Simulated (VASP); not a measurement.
# LiNbO2: what moves the LDA gap besides the functional, part 2 of 2

How far does the LDA gap of LiNbO2 depend on cutoff, mesh and cell? The starting structure is a computed structure from the Materials Project. The atoms were first relaxed with LDA in that cell, in a run that isn't shown, and the relaxed structure is the one below.

VASP 6.6.1.

Results so far: reference 1.588 eV; cell and atoms relaxed by LDA 1.671 eV.

### Step 4. Bands with no band path

Level of this step: LDA; plane waves and PAW (Nb_sv, O, Li_sv) (VASP).

Against step 2 the input has no band path (also changed: NBANDS).

Input file INCAR:

```
SYSTEM = LiNbO2
PREC = Accurate
ENCUT = 580
EDIFF = 1E-06
NELM = 100
ISMEAR = 0
SIGMA = 0.03
LREAL = .FALSE.
ALGO = Normal
GGA = CA
NBANDS = 36
LASPH = .TRUE.
LORBIT = 11
LWAVE = .FALSE.
LCHARG = .FALSE.
KPAR = 8
```

Input file POSCAR:

```
LiNbO2
1.0
    2.9217847386      0.0000000000      0.0000000000
   -1.4608923693      2.5303398080      0.0000000000
    0.0000000000      0.0000000000     10.4510348600
Nb O Li
2 4 2
Direct
    0.6666666667      0.3333333333      0.2500000000
    0.3333333333      0.6666666667      0.7500000000
    0.6666666667      0.3333333333      0.8745813633
    0.6666666667      0.3333333333      0.6254186367
    0.3333333333      0.6666666667      0.3745813633
    0.3333333333      0.6666666667      0.1254186367
    0.0000000000      0.0000000000      0.5000000000
    0.0000000000      0.0000000000      0.0000000000
```

Input file KPOINTS:

```
Automatic mesh
0
Gamma
9 9 2
0 0 0
```

Potentials, in the order of the species: Nb_sv, O and Li_sv (LDA family, release 64).

Run with:

```console
> mpirun -np 8 vasp_std
```

What it wrote:

```text
[... set-up lines as in an earlier step ...]
 entering main loop
       N       E                     dE             d eps       ncg     rms          rms(c)
DAV:   1     0.706289143488E+03    0.70629E+03   -0.31389E+04  1728   0.179E+03
DAV:   2    -0.115129704951E+02   -0.71780E+03   -0.70085E+03  2204   0.665E+02
DAV:   3    -0.745078393940E+02   -0.62995E+02   -0.62429E+02  2880   0.172E+02
DAV:   4    -0.785566013182E+02   -0.40488E+01   -0.40306E+01  3064   0.339E+01
[...]
DAV:  12    -0.699044361990E+02    0.23922E-04   -0.12085E-04  2712   0.949E-02    0.170E-02
DAV:  13    -0.699044384039E+02   -0.22050E-05   -0.12276E-05  2560   0.268E-02    0.845E-03
DAV:  14    -0.699044380944E+02    0.30955E-06   -0.17873E-06  1664   0.111E-02
   1 F= -.69904438E+02 E0= -.69904438E+02  d E =-.211661E-32
```

Run time: 14 s. Hardware: 8 MPI ranks of Intel Xeon Platinum 8175M at 2.50GHz (Skylake/Cascade Lake), shared host; peak memory 1.8 GiB.

Parts of OUTCAR (step 4):

```text
  Total       -5.0906308     -5.0906308     -3.2743341      0.0000000     -0.0000000      0.0000000
  in kB     -105.5591348   -105.5591348    -67.8964735      0.0000000     -0.0000000      0.0000000
  external PRESSURE =     -93.0049144 kB  Pullay stress =       0.0000000 kB

 POSITION                                       TOTAL-FORCE (eV/Angst)
 -----------------------------------------------------------------------------------
      1.46089      0.84345      2.61276         0.000000      0.000000      0.000000
     -0.00000      1.68689      7.83828         0.000000     -0.000000      0.000000
      1.46089      0.84345      9.14028        -0.000000      0.000000      0.001441
      1.46089      0.84345      6.53627        -0.000000      0.000000     -0.001441
     -0.00000      1.68689      3.91476         0.000000      0.000000      0.001441
     -0.00000      1.68689      1.31075         0.000000     -0.000000     -0.001441
      0.00000      0.00000      5.22552         0.000000      0.000000      0.000000
      0.00000      0.00000      0.00000         0.000000      0.000000      0.000000
 -----------------------------------------------------------------------------------
    total drift:                                0.000000     -0.000000      0.000000

  FREE ENERGIE OF THE ION-ELECTRON SYSTEM (eV)
  ---------------------------------------------------
  free  energy   TOTEN  =       -69.9044380944 eV

  energy  without entropy=      -69.9044380944  energy(sigma->0) =      -69.90443809

[... 1 part as in an earlier step ...]

[... 2 further parts left out ...]
[key lines of the parts left out:]
E-fermi :   9.0692
```

With no band path the gap is 1.588 eV, +0.000 eV from the reference, read on the mesh alone.

### Step 5. Bands with a cutoff of 800 eV

Against step 2 the input has ENCUT = 800.

INCAR: that of step 4 with these lines changed.

```diff
@@ -2,3 +2,3 @@
 PREC = Accurate
-ENCUT = 580
+ENCUT = 800
 EDIFF = 1E-06
@@ -10,3 +10,3 @@
 GGA = CA
-NBANDS = 36
+NBANDS = 48
 LASPH = .TRUE.
```

POSCAR is that of step 4.

KPOINTS is that of step 4.

Input file KPOINTS_OPT:

```
Line mode
8
Line-mode
Reciprocal
  0.00000000   0.00000000   0.00000000 GAMMA
  0.50000000   0.00000000   0.00000000 M

  0.50000000   0.00000000   0.00000000 M
  0.33333333   0.33333333   0.00000000 K

  0.33333333   0.33333333   0.00000000 K
  0.00000000   0.00000000   0.00000000 GAMMA

  0.00000000   0.00000000   0.00000000 GAMMA
  0.00000000   0.00000000   0.50000000 A

  0.00000000   0.00000000   0.50000000 A
  0.50000000   0.00000000   0.50000000 L

  0.50000000   0.00000000   0.50000000 L
  0.33333333   0.33333333   0.50000000 H

  0.33333333   0.33333333   0.50000000 H
  0.00000000   0.00000000   0.50000000 A

  0.50000000   0.00000000   0.50000000 L
  0.50000000   0.00000000   0.00000000 M

  0.33333333   0.33333333   0.00000000 K
  0.33333333   0.33333333   0.50000000 H
```

Run with:

```console
> mpirun -np 8 vasp_std
```

What it wrote:

```text
[... set-up lines as in an earlier step ...]
 entering main loop
       N       E                     dE             d eps       ncg     rms          rms(c)
DAV:   1     0.776889796393E+03    0.77689E+03   -0.35213E+04  2304   0.170E+03
DAV:   2     0.717680459429E+00   -0.77617E+03   -0.73008E+03  2344   0.536E+02
DAV:   3    -0.732025543180E+02   -0.73920E+02   -0.71489E+02  3872   0.155E+02
DAV:   4    -0.785479246028E+02   -0.53454E+01   -0.52391E+01  4000   0.344E+01
[...]
DAV:  12    -0.699261311391E+02    0.59666E-05   -0.92906E-05  3312   0.645E-02    0.750E-03
DAV:  13    -0.699261313716E+02   -0.23243E-06   -0.11661E-05  3680   0.255E-02    0.709E-03
DAV:  14    -0.699261308287E+02    0.54282E-06   -0.18362E-06  2304   0.823E-03
   1 F= -.69926131E+02 E0= -.69926131E+02  d E =-.613731E-63
 Start KPOINTS_OPT (optional k-point list driver)
k-point batch [1-24\72]
       N       E                     dE             ncg
DAV:   1     0.619929766223E+04   -0.41726E+05     2304
DAV:   2    -0.122904927356E+05   -0.18490E+05     2304
DAV:   3    -0.140091986338E+05   -0.17187E+04     3736
DAV:   4    -0.141645598238E+05   -0.15536E+03     4000
[...]
DAV:   8    -0.141712083289E+05   -0.13834E-03     3688
DAV:   9    -0.141712083315E+05   -0.26481E-05     2432
DAV:  10    -0.141712083316E+05   -0.92397E-07     1880
[...]
k-point batch [49-72\72]
       N       E                     dE             ncg
DAV:   1     0.584680243872E+04   -0.55185E+05     2304
DAV:   2    -0.124112600723E+05   -0.18258E+05     2312
DAV:   3    -0.140951078616E+05   -0.16838E+04     3736
DAV:   4    -0.142384568675E+05   -0.14335E+03     3888
[...]
DAV:   8    -0.142462821050E+05   -0.10491E-03     3424
DAV:   9    -0.142462821095E+05   -0.44460E-05     2360
DAV:  10    -0.142462821096E+05   -0.12581E-06     1888
```

The job ended after 80 s (8 MPI ranks; peak memory 3.3 GiB).

Parts of OUTCAR (step 5):

```text
  Total       -5.0236833     -5.0236833     -3.2158285      0.0000000     -0.0000000      0.0000000
  in kB     -104.1709135   -104.1709135    -66.6833032      0.0000000     -0.0000000      0.0000000
  external PRESSURE =     -91.6750434 kB  Pullay stress =       0.0000000 kB

 POSITION                                       TOTAL-FORCE (eV/Angst)
 -----------------------------------------------------------------------------------
      1.46089      0.84345      2.61276         0.000000     -0.000000      0.000000
     -0.00000      1.68689      7.83828        -0.000000      0.000000      0.000000
      1.46089      0.84345      9.14028        -0.000000      0.000000     -0.002026
      1.46089      0.84345      6.53627        -0.000000     -0.000000      0.002026
     -0.00000      1.68689      3.91476         0.000000     -0.000000     -0.002026
     -0.00000      1.68689      1.31075        -0.000000     -0.000000      0.002026
      0.00000      0.00000      5.22552        -0.000000     -0.000000      0.000000
      0.00000      0.00000      0.00000        -0.000000     -0.000000      0.000000
 -----------------------------------------------------------------------------------
    total drift:                                0.000000     -0.000000      0.000000

  FREE ENERGIE OF THE ION-ELECTRON SYSTEM (eV)
  ---------------------------------------------------
  free  energy   TOTEN  =       -69.9261308287 eV

  energy  without entropy=      -69.9261308287  energy(sigma->0) =      -69.92613083

[... 1 part as in an earlier step ...]

[... 2 further parts left out ...]
[key lines of the parts left out:]
E-fermi :   9.1721
```

With a cutoff of 800 eV the gap is 1.588 eV, +0.000 eV from the reference.

### Step 6. Bands with a 12×12×4 mesh

Against step 2 the input has a 12×12×4 mesh.

INCAR: that of step 5 with these lines changed.

```diff
@@ -2,3 +2,3 @@
 PREC = Accurate
-ENCUT = 800
+ENCUT = 580
 EDIFF = 1E-06
```

POSCAR is that of step 5.

Input file KPOINTS:

```
Automatic mesh
0
Gamma
12 12 4
0 0 0
```

KPOINTS_OPT is that of step 5.

Run with:

```console
> mpirun -np 8 vasp_std
```

What it wrote:

```text
[... set-up lines as in an earlier step ...]
 entering main loop
       N       E                     dE             d eps       ncg     rms          rms(c)
DAV:   1     0.631697933979E+03    0.63170E+03   -0.29807E+04  5472   0.134E+03
DAV:   2    -0.170193178211E+02   -0.64872E+03   -0.61191E+03  5648   0.469E+02
DAV:   3    -0.741727421473E+02   -0.57153E+02   -0.55578E+02  9160   0.128E+02
DAV:   4    -0.786011258465E+02   -0.44284E+01   -0.43458E+01  9456   0.287E+01
[...]
DAV:  12    -0.699045314030E+02    0.63045E-05   -0.89758E-05  7656   0.615E-02    0.712E-03
DAV:  13    -0.699045317305E+02   -0.32749E-06   -0.11459E-05  8680   0.237E-02    0.708E-03
DAV:  14    -0.699045311648E+02    0.56572E-06   -0.18730E-06  5528   0.803E-03
   1 F= -.69904531E+02 E0= -.69904531E+02  d E =-.766995E-11
 Start KPOINTS_OPT (optional k-point list driver)
k-point batch [1-57\72]
       N       E                     dE             ncg
DAV:   1     0.757743024385E+04   -0.77646E+05     5472
DAV:   2    -0.299033837027E+05   -0.37481E+05     5496
DAV:   3    -0.332227235217E+05   -0.33193E+04     9024
DAV:   4    -0.335194480572E+05   -0.29672E+03     9240
[...]
DAV:   8    -0.335333827229E+05   -0.25108E-03     8384
DAV:   9    -0.335333827279E+05   -0.50321E-05     5704
DAV:  10    -0.335333827282E+05   -0.26672E-06     4320
k-point batch [58-72\72]
       N       E                     dE             ncg
DAV:   1     0.590500062642E+05   -0.37095E+05     1448
DAV:   2     0.495847003768E+05   -0.94653E+04     1448
DAV:   3     0.487710548294E+05   -0.81365E+03     2360
DAV:   4     0.487050190344E+05   -0.66036E+02     2416
DAV:   5     0.487020325238E+05   -0.29865E+01     2296
DAV:   6     0.487019898660E+05   -0.42658E-01     2184
DAV:   7     0.487019884596E+05   -0.14064E-02     2128
DAV:   8     0.487019884299E+05   -0.29703E-04     2112
DAV:   9     0.487019884289E+05   -0.99618E-06     1384
```

The job ended after 61 s (8 MPI ranks; peak memory 3.6 GiB).

Parts of OUTCAR (step 6):

```text
  Total       -5.0859875     -5.0859875     -3.2727732      0.0000000     -0.0000000      0.0000000
  in kB     -105.4628516   -105.4628516    -67.8641062      0.0000000     -0.0000000      0.0000000
  external PRESSURE =     -92.9299365 kB  Pullay stress =       0.0000000 kB

 POSITION                                       TOTAL-FORCE (eV/Angst)
 -----------------------------------------------------------------------------------
      1.46089      0.84345      2.61276        -0.000000      0.000000      0.000000
     -0.00000      1.68689      7.83828         0.000000     -0.000000      0.000000
      1.46089      0.84345      9.14028         0.000000      0.000000      0.001321
      1.46089      0.84345      6.53627         0.000000     -0.000000     -0.001321
     -0.00000      1.68689      3.91476         0.000000      0.000000      0.001321
     -0.00000      1.68689      1.31075        -0.000000     -0.000000     -0.001321
      0.00000      0.00000      5.22552        -0.000000      0.000000      0.000000
      0.00000      0.00000      0.00000        -0.000000      0.000000      0.000000
 -----------------------------------------------------------------------------------
    total drift:                                0.000000     -0.000000      0.000000

  FREE ENERGIE OF THE ION-ELECTRON SYSTEM (eV)
  ---------------------------------------------------
  free  energy   TOTEN  =       -69.9045311648 eV

  energy  without entropy=      -69.9045311648  energy(sigma->0) =      -69.90453116

[... 1 part as in an earlier step ...]

[... 2 further parts left out ...]
[key lines of the parts left out:]
E-fermi :   8.9422
```

With a 12×12×4 mesh the gap is 1.588 eV, +0.000 eV from the reference.

### Step 7. All runs side by side

```tsv
run	gap (eV)	change (eV)	core minutes
reference	1.588	-	5.6
cell and atoms relaxed by LDA	1.671	0.083	5.2
no band path	1.588	0.0	1.81
a cutoff of 800 eV	1.588	0.0	10.7
a 12×12×4 mesh	1.588	0.0	8.13
```

Core minutes are wall time times ranks of the run shown, on a shared host.

### Step 8. Summary of results

| Item | Value |
| --- | --- |
| reference gap | 1.588 eV |
| gap with cell and atoms relaxed by LDA | 1.671 eV |
| gap with no band path | 1.588 eV |
| gap with a cutoff of 800 eV | 1.588 eV |
| gap with a 12×12×4 mesh | 1.588 eV |

What this shows: Among the runs that read a gap along the path, the one with cell and atoms relaxed by LDA moves it most, by +0.083 eV. On finer settings it changes by +0.000 eV with a cutoff of 800 eV and +0.000 eV with a 12×12×4 mesh. The functional's own error isn't tested here. Further runs on this material are not shown.

[Lines on the potential files, build, host, timing and source positions are cut from VASP's logs without a mark.]

[Logs are printed without paths, hosts, clocks, repeated set-up lines and the standing remarks that a program may print on its own settings, such as how far it seeks lower states.]

[Hosts, paths, dates, database ids (printed as entryN), source tags and the programs' standing remarks are cut or masked in the printed files.]
